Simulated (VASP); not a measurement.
# ZnIn2O4 (Fd-3m) in VASP: a series of runs

ZnIn2O4 is run at these levels: PBEsol; tasks: single point.

Everything below comes from runs of VASP 6.6.1. Logs are shortened: lines on timing, memory, paths and dates and some standing lists are left out, and cuts for length are marked.

### Step 1. The cell of the first run

The structure is cubic, space group Fd-3m (No. 227). The conventional cell has a = 8.550 Å, b = 8.550 Å, c = 8.550 Å, α = 90.00°, β = 90.00°, γ = 90.00°. Zn (site symmetry -43m) has 4 O at 1.90 Å within 2.5 Å. Within 2.8 Å of In (site symmetry -3m) lie 6 O at 2.11 Å. Within 2.5 Å of O (site symmetry 3m) lie 1 Zn at 1.90 Å and 3 In at 2.11 Å.

### Step 2. Single point, PBEsol (11.16 Å³/atom)

INCAR

```
PREC = Accurate ; ENCUT = 520
EDIFF = 1E-6 ; ISMEAR = 0
SIGMA = 0.02 ; LREAL = F
LASPH = T ; NELM = 100
ALGO = Normal ; ISIF = 2
LWAVE = F ; LCHARG = F
GGA = PS ; NBANDS = 75
```

KPOINTS

```
regular mesh
0
Gamma
  6 6 6
```

POSCAR

```
ZnIn2O4
1.0
    0.0000000000      4.2749705527      4.2749705527
    4.2749705527      0.0000000000      4.2749705527
    4.2749705527      4.2749705527      0.0000000000
Zn In O
2 4 8
Direct
    0.2500000000      0.2500000000      0.2500000000
    0.0000000000      0.0000000000      0.0000000000
    0.6250000000      0.6250000000      0.1250000000
    0.6250000000      0.1250000000      0.6250000000
    0.1250000000      0.6250000000      0.6250000000
    0.6250000000      0.6250000000      0.6250000000
    0.3785988985      0.3785988985      0.3785988985
    0.8642033045      0.3785988985      0.3785988985
    0.3785988985      0.8642033045      0.3785988985
    0.3785988985      0.3785988985      0.8642033045
    0.8714011015      0.8714011015      0.3857966955
    0.8714011015      0.3857966955      0.8714011015
    0.8714011015      0.8714011015      0.8714011015
    0.3857966955      0.8714011015      0.8714011015
```

Potentials or basis: VASP PAW PBE potentials, release 64 (Zn, In_d, O).

The run is started by

```sh
$ cat potpaw_PBE.64/Zn/POTCAR potpaw_PBE.64/In_d/POTCAR potpaw_PBE.64/O/POTCAR > POTCAR
$ mpirun -np 1 vasp_std > vasp.out
```

OUTCAR:

```text
PREC = Accurate
   ENCUT = 520
   EDIFF = 1E-6
   ISMEAR = 0
   LREAL = F
   LASPH = T
   NELM = 100
   ISIF = 2
   GGA = PS

 ion  position               nearest neighbor table
   1  0.250  0.250  0.250-   8 1.90   9 1.90  10 1.90   7 1.90
   2  0.000  0.000  0.000-  11 1.90  12 1.90  14 1.90  13 1.90
   3  0.625  0.625  0.125-   7 2.11  13 2.11   9 2.11  12 2.11   8 2.11  14 2.11   6 3.02   4 3.02
                             5 3.02   6 3.02   4 3.02   5 3.02
   4  0.625  0.125  0.625-   7 2.11  13 2.11  10 2.11  11 2.11   8 2.11  14 2.11   6 3.02   3 3.02
                             3 3.02   5 3.02   6 3.02   5 3.02
   5  0.125  0.625  0.625-   7 2.11  13 2.11  10 2.11  11 2.11  12 2.11   9 2.11   6 3.02   3 3.02
                             4 3.02   3 3.02   4 3.02   6 3.02
   6  0.625  0.625  0.625-   8 2.11   9 2.11  10 2.11  11 2.11  12 2.11  14 2.11   3 3.02   4 3.02
                             5 3.02   3 3.02   4 3.02   5 3.02
   7  0.379  0.379  0.379-   1 1.90   3 2.11   4 2.11   5 2.11
   8  0.864  0.379  0.379-   1 1.90   6 2.11   4 2.11   3 2.11
   9  0.379  0.864  0.379-   1 1.90   6 2.11   5 2.11   3 2.11
  10  0.379  0.379  0.864-   1 1.90   6 2.11   5 2.11   4 2.11
  11  0.871  0.871  0.386-   2 1.90   6 2.11   5 2.11   4 2.11
  12  0.871  0.386  0.871-   2 1.90   6 2.11   5 2.11   3 2.11
  13  0.871  0.871  0.871-   2 1.90   3 2.11   4 2.11   5 2.11
  14  0.386  0.871  0.871-   2 1.90   6 2.11   4 2.11   3 2.11

  LATTYP: Found a face centered cubic cell.
 ALAT       =     8.5499411054

  Lattice vectors:

 A1 = (   0.0000000000,   4.2749705527,   4.2749705527)
 A2 = (   4.2749705527,   0.0000000000,   4.2749705527)
 A3 = (   4.2749705527,   4.2749705527,   0.0000000000)

Analysis of symmetry for initial positions (statically):
=====================================================================
 Subroutine PRICEL returns:
 Original cell was already a primitive cell.

 Routine SETGRP: Setting up the symmetry group for a
 face centered cubic supercell.

 Subroutine GETGRP returns: Found 48 space group operations
 (whereof 24 operations were pure point group operations)
 out of a pool of 48 trial point group operations.

The static configuration has the point symmetry T_d .
 The point group associated with its full space group is O_h .

Analysis of symmetry for dynamics (positions and initial velocities):
=====================================================================
 Subroutine PRICEL returns:
 Original cell was already a primitive cell.

 Routine SETGRP: Setting up the symmetry group for a
[... 139 lines left out ...]
   IALGO  =     38    algorithm
   IMIX   =      4    mixing-type and parameters
     AMIX     =   0.40;   BMIX     =  1.00
     AMIX_MAG =   1.60;   BMIX_MAG =  1.00
  volume/ion in A,a.u.               =      11.16        75.32
  Fermi-wavevector in a.u.,A,eV,Ry     =   1.515673  2.864207 31.256195  2.297266
  Thomas-Fermi vector in A             =   2.625166
   LORBIT       =      0    0 simple, 1 ext, 2 COOP (PROOUT), +10 PAW based schemes
   GGA     = PS    functional components
   LHFCALC =     F    Hartree Fock is set to
   AEXX    =    0.0000 exact exchange contribution
   IVDW    =     0    specifies the selected vdW correction
   LEPSILON=     F    determine dielectric tensor
   LRPA    =     F    only Hartree local field effects (RPA)
 non-spin polarized calculation
 Gauss-broadening in eV      SIGMA  =   0.02
  energy-cutoff  :      520.00
  volume of cell :      156.25
 maximum number of plane-waves:      4279
 NGX is ok and might be reduce to    48
   NGX = 23   NGY = 23   NGZ = 23

 number of electron     124.0000009 magnetization

 Free energy of the ion-electron system (eV)
  ---------------------------------------------------
  ext. energy  EPLUGINS =         0.00000000
  ---------------------------------------------------
  free energy    TOTEN  =       -76.94560531 eV

  energy without entropy =      -76.94560531  energy(sigma->0) =      -76.94560531

 E-fermi :   5.6609     XC(G=0): -11.9761

 val. band max:        5.4976745608   @ k =   0.5000   0.0000   0.0000
 cond. band min:       7.3237031481   @ k =   0.0000   0.0000   0.0000
 fundamental gap:      1.8260285873
 Fermi energy:         5.6609085907

 k-point     1 :       0.0000    0.0000    0.0000
  band No.  band energies     occupation
      1     -13.1517      2.00000
      2     -12.2713      2.00000
      3     -12.2713      2.00000
      4     -12.2713      2.00000
      5     -11.7748      2.00000
      6     -11.6152      2.00000
[... 1221 lines left out ...]
     73      15.9043      0.00000
     74      15.9175      0.00000
 [bands above 74 left out]

------------------------ aborting loop because EDIFF is reached ----------------------------------------

  FORCE on cell =-STRESS in cart. coord.  units (eV):
  Direction    XX          YY          ZZ          XY          YZ          ZX
  --------------------------------------------------------------------------------------
  -------------------------------------------------------------------------------------
  Total       26.3224553     26.3224553     26.3224553      0.0000000      0.0000000      0.0000000
  in kB      269.9029315    269.9029315    269.9029315      0.0000000      0.0000000      0.0000000
  external PRESSURE =     269.9029315 kB  Pullay stress =       0.0000000 kB

 VOLUME and BASIS-vectors are now :
 -----------------------------------------------------------------------------
  energy-cutoff  :      520.00
  volume of cell :      156.25
      direct lattice vectors                 reciprocal lattice vectors
     0.000000000  4.274970553  4.274970553    -0.116959870  0.116959870  0.116959870
     4.274970553  0.000000000  4.274970553     0.116959870 -0.116959870  0.116959870
     4.274970553  4.274970553  0.000000000     0.116959870  0.116959870 -0.116959870

 POSITION                                       TOTAL-FORCE (eV/Angst)
 -----------------------------------------------------------------------------------
      2.13749      2.13749      2.13749         0.000000      0.000000      0.000000
      0.00000      0.00000      0.00000         0.000000      0.000000      0.000000
      3.20623      3.20623      5.34371         0.000000      0.000000      0.000000
      3.20623      5.34371      3.20623         0.000000      0.000000      0.000000
      5.34371      3.20623      3.20623         0.000000      0.000000      0.000000
      5.34371      5.34371      5.34371         0.000000      0.000000      0.000000
      3.23700      3.23700      3.23700         0.003441      0.003441      0.003441
      3.23700      5.31294      5.31294         0.003441     -0.003441     -0.003441
      5.31294      3.23700      5.31294        -0.003441      0.003441     -0.003441
      5.31294      5.31294      3.23700        -0.003441     -0.003441      0.003441
      5.37448      5.37448      7.45043         0.003441      0.003441     -0.003441
      5.37448      7.45043      5.37448         0.003441     -0.003441      0.003441
      7.45043      7.45043      7.45043        -0.003441     -0.003441     -0.003441
      7.45043      5.37448      5.37448        -0.003441      0.003441      0.003441
 -----------------------------------------------------------------------------------
    total drift:                                0.000000      0.000000     -0.000000

  FREE ENERGIE OF THE ION-ELECTRON SYSTEM (eV)
  ---------------------------------------------------
  free  energy   TOTEN  =       -76.9456053055 eV

  energy  without entropy=      -76.9456053055  energy(sigma->0) =      -76.94560531
```

OSZICAR:

```text
N       E                     dE             d eps       ncg     rms          rms(c)
DAV:   1     0.185209854709E+04    0.18521E+04   -0.56405E+04  2488   0.249E+03
DAV:   2     0.336883366993E+03   -0.15152E+04   -0.14414E+04  2416   0.694E+02
DAV:   3    -0.486284629168E+02   -0.38551E+03   -0.37205E+03  2536   0.297E+02
DAV:   4    -0.873149271507E+02   -0.38686E+02   -0.38138E+02  3184   0.101E+02
DAV:   5    -0.884997664986E+02   -0.11848E+01   -0.11773E+01  2992   0.189E+01    0.299E+01
DAV:   6    -0.763657551279E+02    0.12134E+02   -0.35509E+01  4368   0.743E+01    0.207E+01
DAV:   7    -0.771110442600E+02   -0.74529E+00   -0.10983E+01  2752   0.144E+01    0.839E+00
DAV:   8    -0.769774269104E+02    0.13362E+00   -0.76638E-01  4144   0.753E+00    0.402E+00
DAV:   9    -0.769466688873E+02    0.30758E-01   -0.14514E-01  4344   0.701E+00    0.644E-01
DAV:  10    -0.769454129060E+02    0.12560E-02   -0.26972E-02  3856   0.213E+00    0.207E-01
DAV:  11    -0.769454011048E+02    0.11801E-04   -0.75857E-03  3752   0.519E-01    0.124E-01
DAV:  12    -0.769456070721E+02   -0.20597E-03   -0.65812E-04  3016   0.161E-01    0.328E-02
DAV:  13    -0.769456044250E+02    0.26471E-05   -0.34349E-05  3392   0.928E-02    0.229E-02
DAV:  14    -0.769456053055E+02   -0.88057E-06   -0.94600E-06  2744   0.229E-02
   1 F= -.76945605E+02 E0= -.76945605E+02  d E =-.491062E-32
```

Wall time 7.1 min (1 thread of Intel Xeon 8259CL, shared host); peak memory 0.4 GiB.

Results:

| Item | Value |
| --- | --- |
| Free energy | -76.9456 eV |
| Pressure | 27.0 GPa |
| Largest force | 0.006 eV/Å |
| Band gap on the k mesh | 1.83 eV (least direct gap 1.85 eV) |

Forces on the atoms (eV/Å):
```
Zn   0.000  0.000  0.000
Zn   0.000  0.000  0.000
In   0.000  0.000  0.000
In   0.000  0.000  0.000
In   0.000  0.000  0.000
In   0.000  0.000  0.000
O    0.003  0.003  0.003
O    0.003 -0.003 -0.003
O   -0.003  0.003 -0.003
O   -0.003 -0.003  0.003
O    0.003  0.003 -0.003
O    0.003 -0.003  0.003
O   -0.003 -0.003 -0.003
O   -0.003  0.003  0.003
```

Caveat: the cell stands under pressure; the PAW data sets were made with another functional, which shifts forces and pressure a little; spin-orbit coupling is left out, which moves the levels of the heavy elements. A k mesh can miss the band edges.

### Step 3. Single point, PBEsol (11.54 Å³/atom)

This run uses another cell than the first one, of 11.54 Å³/atom.

INCAR

```
ALGO = Normal
EDIFF = 1E-7
ENCUT = 520
GGA = PS
ISIF = 2
ISMEAR = 0
LASPH = T
LCHARG = F
LREAL = F
LWAVE = F
NBANDS = 75
NELM = 80
PREC = Accurate
SIGMA = 0.02
```

KPOINTS

```
k-points
0
Gamma
  6 6 6
```

POSCAR

```
ZnIn2O4
1.0
    0.0000000000      4.3230079504      4.3230079504
    4.3230079504      0.0000000000      4.3230079504
    4.3230079504      4.3230079504      0.0000000000
Zn In O
2 4 8
Direct
    0.2500000000      0.2500000000      0.2500000000
    0.0000000000      0.0000000000      0.0000000000
    0.6250000000      0.6250000000      0.1250000000
    0.6250000000      0.1250000000      0.6250000000
    0.1250000000      0.6250000000      0.6250000000
    0.6250000000      0.6250000000      0.6250000000
    0.3790859362      0.3790859362      0.3790859362
    0.8627421913      0.3790859362      0.3790859362
    0.3790859362      0.8627421913      0.3790859362
    0.3790859362      0.3790859362      0.8627421913
    0.8709140638      0.8709140638      0.3872578087
    0.8709140638      0.3872578087      0.8709140638
    0.8709140638      0.8709140638      0.8709140638
    0.3872578087      0.8709140638      0.8709140638
```

Potentials or basis: VASP PAW PBE potentials, release 64 (Zn, In_d, O).

The run is started by

```sh
$ cat potpaw_PBE.64/Zn/POTCAR potpaw_PBE.64/In_d/POTCAR potpaw_PBE.64/O/POTCAR > POTCAR
$ mpirun -np 1 vasp_std > vasp.out
```

Run time: 9.3 min. Hardware: 1 thread of Intel Xeon 8259CL, shared host; peak memory 0.41 GiB.

The run converged. Its results:

* Free energy: -77.7076 eV
* Pressure: 18.6 GPa
* Band gap on the k mesh: 1.68 eV (least direct gap 1.69 eV)

Levels at points of the mesh, in eV from the valence-band top:
```
           k point  band 59  band 60  band 61  band 62  band 63  band 64  band 65  band 66
(0.00, 0.00, 0.00)    -0.25    -0.25    -0.02    -0.02     1.68     5.01     5.86     5.86
(0.50, 0.00, 0.00)    -0.46    -0.46     0.00     0.00     4.39     4.73     6.99     7.03
(0.50, 0.50, 0.00)    -0.35    -0.35    -0.18    -0.18     5.28     5.28     7.17     7.17
```

Caveat: the cell stands under pressure; the PAW data sets were made with another functional, which shifts forces and pressure a little; spin-orbit coupling is left out, which moves the levels of the heavy elements. A k mesh can miss the band edges.

### Step 4. Single point, PBEsol (11.92 Å³/atom)

This run uses another cell than the first one, of 11.92 Å³/atom.

INCAR

```
PREC = Accurate
ENCUT = 520
EDIFF = 1E-7
ISMEAR = 0
SIGMA = 0.02
LREAL = F
LASPH = T
NELM = 60
ALGO = Normal
ISIF = 2
LWAVE = F
LCHARG = F
GGA = PS
NBANDS = 75
```

KPOINTS

```
Automatic mesh
0
Gamma
  6 6 6
```

POSCAR

```
ZnIn2O4
1.0
    0.0000000000      4.3700008489      4.3700008489
    4.3700008489      0.0000000000      4.3700008489
    4.3700008489      4.3700008489      0.0000000000
Zn In O
2 4 8
Direct
    0.2500000000      0.2500000000      0.2500000000
    0.0000000000      0.0000000000      0.0000000000
    0.6250000000      0.6250000000      0.1250000000
    0.6250000000      0.1250000000      0.6250000000
    0.1250000000      0.6250000000      0.6250000000
    0.6250000000      0.6250000000      0.6250000000
    0.3795899926      0.3795899926      0.3795899926
    0.8612300223      0.3795899926      0.3795899926
    0.3795899926      0.8612300223      0.3795899926
    0.3795899926      0.3795899926      0.8612300223
    0.8704100074      0.8704100074      0.3887699777
    0.8704100074      0.3887699777      0.8704100074
    0.8704100074      0.8704100074      0.8704100074
    0.3887699777      0.8704100074      0.8704100074
```

The run is started by

```sh
$ cat potpaw_PBE.64/Zn/POTCAR potpaw_PBE.64/In_d/POTCAR potpaw_PBE.64/O/POTCAR > POTCAR
$ mpirun -np 1 vasp_std > vasp.out
```

Wall time 11 min (1 thread of Intel Xeon 8259CL, shared host); peak memory 0.41 GiB.

The run converged. Its results:

| Property | Result |
| --- | --- |
| Free energy | -78.2129 eV |
| Pressure | 11.5 GPa |
| Largest force | 0.004 eV/Å |
| Band gap on the k mesh | 1.53 eV (least direct gap 1.54 eV) |

Forces in eV/Å, atoms in the order of the input:
```
Zn   0.000  0.000  0.000
Zn   0.000  0.000  0.000
In   0.000  0.000  0.000
In   0.000  0.000  0.000
In   0.000  0.000  0.000
In   0.000  0.000  0.000
O   -0.002 -0.002 -0.002
O   -0.002  0.002  0.002
O    0.002 -0.002  0.002
O    0.002  0.002 -0.002
O   -0.002 -0.002  0.002
O   -0.002  0.002 -0.002
O    0.002  0.002  0.002
O    0.002 -0.002 -0.002
```

Levels at points of the mesh, in eV from the valence-band top:
| k point | band 60 | band 61 | band 62 | band 63 | band 64 | band 65 |
| --- | --- | --- | --- | --- | --- | --- |
| (0.00, 0.00, 0.00) | -0.21 | -0.01 | -0.01 | 1.53 | 4.91 | 5.73 |
| (0.50, 0.00, 0.00) | -0.44 | 0.00 | 0.00 | 4.24 | 4.58 | 6.84 |
| (0.50, 0.50, 0.00) | -0.34 | -0.16 | -0.16 | 5.12 | 5.12 | 6.96 |

Caveat: the cell stands under pressure; the PAW data sets were made with another functional, which shifts forces and pressure a little; spin-orbit coupling is left out, which moves the levels of the heavy elements. A k mesh can miss the band edges.

### Step 5. Overview

```csv
cell,gap on the mesh (eV),pressure (GPa)
"a = 6.046 Å, angles 60.0°, 14 atoms, atomic positions A",1.83,27.0
"a = 6.114 Å, angles 60.0°, 14 atoms, atomic positions B",1.68,18.6
"a = 6.180 Å, angles 60.0°, 14 atoms, atomic positions C",1.53,11.5
```

Alike in all rows: task single point; level PBEsol; potentials or basis VASP PAW PBE potentials, release 64 (Zn, In_d, O); no spin polarisation; k mesh 6 × 6 × 6; cutoff (eV) 520; smearing gaussian 0.02 eV.

Caveats: the cell stands under pressure; the PAW data sets were made with another functional, which shifts forces and pressure a little; spin-orbit coupling is left out, which moves the levels of the heavy elements.

Absolute energies hang on the potentials; compare differences alone.
